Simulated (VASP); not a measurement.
# TiClO (Pmmn) in VASP: further runs

TiClO is run at these levels: PBEsol; tasks: single point.

Program: VASP 6.6.1. These are calculated values, not measurements. Logs are shortened: lines on timing, memory, paths and dates and some standing lists are left out, and cuts for length are marked.

### 1 The cell of the first run

Symmetry: Pmmn, No. 59, orthorhombic system. Conventional cell: a = 3.380 Å, b = 3.790 Å, c = 8.030 Å, α = 90.00°, β = 90.00°, γ = 90.00°. Within 2.6 Å of Ti (site symmetry mm2) lie 4 O at 1.95 to 2.26 Å and 2 Cl at 2.32 Å. Within 3.1 Å of Cl (site symmetry mm2) lie 2 Ti at 2.32 Å and 1 O at 3.09 Å. Within 2.6 Å of O (site symmetry mm2) lie 4 Ti at 1.95 to 2.26 Å.

### 2 Single point, PBEsol

INCAR

```
SYSTEM = TiClO
PREC = Accurate
ENCUT = 520
EDIFF = 1E-7
ISMEAR = 1
SIGMA = 0.15
LREAL = .False.
LASPH = .True.
NELM = 100
ALGO = Normal
ISIF = 2
LWAVE = .False.
LCHARG = .False.
GGA = PS
NBANDS = 34
```

KPOINTS

```
Automatic mesh
0
Gamma
  5 5 2
  0 0 0
```

POSCAR

```
TiClO
1.0
    3.3800000000      0.0000000000      0.0000000000
    0.0000000000      3.7900000000      0.0000000000
    0.0000000000      0.0000000000      8.0300000000
Ti Cl O
2 2 2
Direct
    0.0000000000      0.5000000000      0.1220000000
    0.5000000000      0.0000000000      0.8780000000
    0.5000000000      0.5000000000      0.3200000000
    0.0000000000      0.0000000000      0.6800000000
    0.5000000000      0.5000000000      0.9350000000
    0.0000000000      0.0000000000      0.0650000000
```

Potentials or basis: VASP PAW PBE potentials, release 64 (Ti_sv, Cl, O).

The run is started by

```bash
> cat potpaw_PBE.64/Ti_sv/POTCAR potpaw_PBE.64/Cl/POTCAR potpaw_PBE.64/O/POTCAR > POTCAR
> mpirun -np 1 vasp_std > vasp.out
```

OUTCAR:

```text
SYSTEM = TiClO
   PREC = Accurate
   ENCUT = 520
   EDIFF = 1E-7
   ISMEAR = 1
   LREAL = .False.
   LASPH = .True.
   NELM = 100
   ISIF = 2
   GGA = PS

 ion  position               nearest neighbor table
   1  0.000  0.500  0.122-   6 1.95   6 1.95   5 2.26   5 2.26   3 2.32   3 2.32
   2  0.500  0.000  0.878-   5 1.95   5 1.95   6 2.26   6 2.26   4 2.32   4 2.32
   3  0.500  0.500  0.320-   1 2.32   1 2.32
   4  0.000  0.000  0.680-   2 2.32   2 2.32
   5  0.500  0.500  0.935-   2 1.95   2 1.95   1 2.26   1 2.26
   6  0.000  0.000  0.065-   1 1.95   1 1.95   2 2.26   2 2.26

  LATTYP: Found a simple orthorhombic cell.
 ALAT       =     3.3800000000
 B/A-ratio  =     1.1213017751
 C/A-ratio  =     2.3757396450

  Lattice vectors:

 A1 = (   3.3800000000,   0.0000000000,   0.0000000000)
 A2 = (   0.0000000000,   3.7900000000,   0.0000000000)
 A3 = (   0.0000000000,   0.0000000000,   8.0300000000)

Analysis of symmetry for initial positions (statically):
=====================================================================
 Subroutine PRICEL returns:
 Original cell was already a primitive cell.

 Routine SETGRP: Setting up the symmetry group for a
 simple orthorhombic supercell.

 Subroutine GETGRP returns: Found  8 space group operations
 (whereof  4 operations were pure point group operations)
 out of a pool of  8 trial point group operations.

The static configuration has the point symmetry C_2v.
 The point group associated with its full space group is D_2h.

Analysis of symmetry for dynamics (positions and initial velocities):
=====================================================================
 Subroutine PRICEL returns:
 Original cell was already a primitive cell.

 Routine SETGRP: Setting up the symmetry group for a
 simple orthorhombic supercell.

 Subroutine GETGRP returns: Found  8 space group operations
 (whereof  4 operations were pure point group operations)
 out of a pool of  8 trial point group operations.

The dynamic configuration has the point symmetry C_2v.
 The point group associated with its full space group is D_2h.

 Subroutine INISYM returns: Found  8 space group operations
 (whereof  4 operations are pure point group operations),
 and found     1 'primitive' translations

----------------------------------------------------------------------------------------

                                     Primitive cell

  volume of cell :     102.8659

[... 91 lines left out ...]
   EDIFFG = 0.1E-05   stopping-criterion for IOM
   NSW    =      0    number of steps for IOM
   IBRION =     -1    ionic relax: 0-MD 1-quasi-New 2-CG
   NFREE  =      0    steps in history (QN), initial steepest desc. (CG)
   ISIF   =      2    stress and relaxation
   ISYM   =      2    0-nonsym 1-usesym 2-fastsym
   POTIM  = 0.5000    time-step for ionic-motion
   TEBEG  =    0.0;   TEEND  =   0.0 temperature during run
   PSTRESS=    0.0 pullay stress
   NELECT =      50.0000    total number of electrons
   NUPDOWN=      -1.0000    fix difference up-down
   EMIN   =  10.00;   EMAX   =-10.00  energy-range for DOS
   EFERMI =   0.00;   METHOD = LEGACY
   ISMEAR =     1;   SIGMA  =   0.15  broadening in eV -4-tet -1-fermi 0-gaus
   EFERMI_NEDOS =   21; number of points for ismear=-14 and -15
   IALGO  =     38    algorithm
   IMIX   =      4    mixing-type and parameters
     AMIX     =   0.40;   BMIX     =  1.00
     AMIX_MAG =   1.60;   BMIX_MAG =  1.00
  volume/ion in A,a.u.               =      17.14       115.70
  Fermi-wavevector in a.u.,A,eV,Ry     =   1.287185  2.432427 22.542752  1.656846
  Thomas-Fermi vector in A             =   2.419215
   LORBIT       =      0    0 simple, 1 ext, 2 COOP (PROOUT), +10 PAW based schemes
   GGA     = PS    functional components
   LHFCALC =     F    Hartree Fock is set to
   AEXX    =    0.0000 exact exchange contribution
   IVDW    =     0    specifies the selected vdW correction
   LEPSILON=     F    determine dielectric tensor
   LRPA    =     F    only Hartree local field effects (RPA)
 non-spin polarized calculation
 Methfessel and Paxton  Order N= 1 SIGMA  =   0.15
  energy-cutoff  :      520.00
  volume of cell :      102.87
 maximum number of plane-waves:      2782
 NGX is ok and might be reduce to    28
   NGX = 13   NGY = 15   NGZ = 29

 number of electron      50.0000009 magnetization

 Free energy of the ion-electron system (eV)
  ---------------------------------------------------
  ext. energy  EPLUGINS =         0.00000000
  ---------------------------------------------------
  free energy    TOTEN  =       -44.71316804 eV

  energy without entropy =      -44.71684232  energy(sigma->0) =      -44.71439280

 E-fermi :   5.4448     XC(G=0):  -9.7347

 val. band max:        5.4084347339   @ k =   0.2000   0.2000   0.0000
 cond. band min:       5.4836790656   @ k =   0.2000   0.4000   0.5000
 fundamental gap:      0.0752443318
 Fermi energy:         5.4447684715

 k-point     1 :       0.0000    0.0000    0.0000
  band No.  band energies     occupation
      1     -52.8655      2.00000
      2     -52.8351      2.00000
      3     -29.4824      2.00000
      4     -29.3856      2.00000
      5     -29.1922      2.00000
      6     -29.1555      2.00000
[... 655 lines left out ...]
     33       8.4698      0.00000
     34       8.5397      0.00000

------------------------ aborting loop because EDIFF is reached ----------------------------------------

  FORCE on cell =-STRESS in cart. coord.  units (eV):
  Direction    XX          YY          ZZ          XY          YZ          ZX
  --------------------------------------------------------------------------------------
  -------------------------------------------------------------------------------------
  Total       -2.8597557     -2.1679648      1.8795016      0.0000000      0.0000000      0.0000000
  in kB      -44.5418306    -33.7669119     29.2739830      0.0000000      0.0000000      0.0000000
  external PRESSURE =     -16.3449198 kB  Pullay stress =       0.0000000 kB

 VOLUME and BASIS-vectors are now :
 -----------------------------------------------------------------------------
  energy-cutoff  :      520.00
  volume of cell :      102.87
      direct lattice vectors                 reciprocal lattice vectors
     3.380000000  0.000000000  0.000000000     0.295857988  0.000000000  0.000000000
     0.000000000  3.790000000  0.000000000     0.000000000  0.263852243  0.000000000
     0.000000000  0.000000000  8.030000000     0.000000000  0.000000000  0.124533001

 POSITION                                       TOTAL-FORCE (eV/Angst)
 -----------------------------------------------------------------------------------
      0.00000      1.89500      0.97966         0.000000      0.000000     -1.823562
      1.69000      0.00000      7.05034         0.000000      0.000000      1.823562
      1.69000      1.89500      2.56960         0.000000      0.000000      1.067328
      0.00000      0.00000      5.46040         0.000000      0.000000     -1.067328
      1.69000      1.89500      7.50805         0.000000      0.000000      0.071012
      0.00000      0.00000      0.52195         0.000000      0.000000     -0.071012
 -----------------------------------------------------------------------------------
    total drift:                                0.000000      0.000000      0.000000

  FREE ENERGIE OF THE ION-ELECTRON SYSTEM (eV)
  ---------------------------------------------------
  free  energy   TOTEN  =       -44.7131680446 eV

  energy  without entropy=      -44.7168423207  energy(sigma->0) =      -44.71439280
```

stdout:

```text
POSCAR found type information on POSCAR TiClO
 POSCAR found :  3 types and       6 ions
 scaLAPACK will be used
 -----------------------------------------------------------------------------
|                                                                             |
|                                                                             |
|     You enforced a specific xc type in the INCAR file but a different       |
|     I HOPE YOU KNOW WHAT YOU ARE DOING!                                     |
|                                                                             |
 -----------------------------------------------------------------------------

 LDA part: xc-table for (Slater+PW92), standard interpolation
 POSCAR, INCAR and KPOINTS ok, starting setup
 FFT: planning ... GRIDC
 FFT: planning ... GRID_SOFT
 FFT: planning ... GRID
 WAVECAR not read
 entering main loop
```

Run time: 2 min. Hardware: 1 thread of Intel Xeon 8259CL, shared host; peak memory 0.23 GiB.

What came out:

* Free energy: -44.7132 eV
* Pressure: -1.6 GPa
* Largest force: 1.824 eV/Å
* Band gap on the k mesh: zero (bands 25 and 26 overlap by 0.66 eV)

Forces on the atoms (eV/Å):
```
Ti   0.000  0.000 -1.824
Ti   0.000  0.000  1.824
Cl   0.000  0.000  1.067
Cl   0.000  0.000 -1.067
O    0.000  0.000  0.071
O    0.000  0.000 -0.071
```

Caveat: the k points lie up to 0.39 Å⁻¹ apart, too coarse for converged energies and pressures of a metal; the PAW data sets were made with another functional, which shifts forces and pressure a little; this functional lacks dispersion, which binds layers or chains, so the pressure and a relaxed spacing across them are unreliable; semilocal functionals often make such compounds metallic where correlation or magnetic order opens a gap, which also shifts bond lengths.

### 3 Single point, PBEsol

INCAR

```
PREC = Accurate
ENCUT = 520
EDIFF = 1E-6
ISMEAR = 1
SIGMA = 0.15
LREAL = False
LASPH = True
NELM = 100
ALGO = Normal
ISIF = 2
LWAVE = False
LCHARG = True
GGA = PS
LELF = True
LVHAR = True
NBANDS = 34
```

KPOINTS

```
regular mesh
0
Gamma
  7 6 3
```

POSCAR is that of step 2.

Potentials or basis: VASP PAW PBE potentials, release 64 (Ti_sv, Cl, O).

The run is started by

```bash
> cat potpaw_PBE.64/Ti_sv/POTCAR potpaw_PBE.64/Cl/POTCAR potpaw_PBE.64/O/POTCAR > POTCAR
> mpirun -np 1 vasp_std > vasp.out
```

Run time: 3.1 min. Hardware: 1 thread of Intel Xeon 8259CL, shared host; peak memory 0.26 GiB.

It converged, with:

| Property | Result |
| --- | --- |
| Free energy | -44.7309 eV |
| Pressure | -1.7 GPa |
| Largest force | 1.793 eV/Å |
| Band gap on the k mesh | zero (bands 25 and 26 overlap by 0.77 eV) |

Forces on the atoms (eV/Å):
```
Ti   0.000  0.000 -1.793
Ti   0.000  0.000  1.793
Cl   0.000  0.000  1.066
Cl   0.000  0.000 -1.066
O    0.000  0.000  0.202
O    0.000  0.000 -0.202
```

Stress tensor (GPa, compression positive):
```
-5.03  0.00  0.00
 0.00 -2.77  0.00
 0.00  0.00  2.80
```

Levels at points of the mesh, in eV from the Fermi level:
```
           k point  band 23  band 24  band 25  band 26  band 27  band 28
(0.00, 0.00, 0.00)    -4.22    -3.85    -0.59    -0.43    -0.14     0.42
(0.00, 0.50, 0.00)    -4.49    -4.49    -0.52    -0.52     0.95     0.95
```

Caveat: the stress differs along the axes, from -5 to 3 GPa; the PAW data sets were made with another functional, which shifts forces and pressure a little; this functional lacks dispersion, which binds layers or chains, so the pressure and a relaxed spacing across them are unreliable; semilocal functionals often make such compounds metallic where correlation or magnetic order opens a gap, which also shifts bond lengths.

The gap in the log of VASP goes by the Fermi energy; the results here count the filled bands.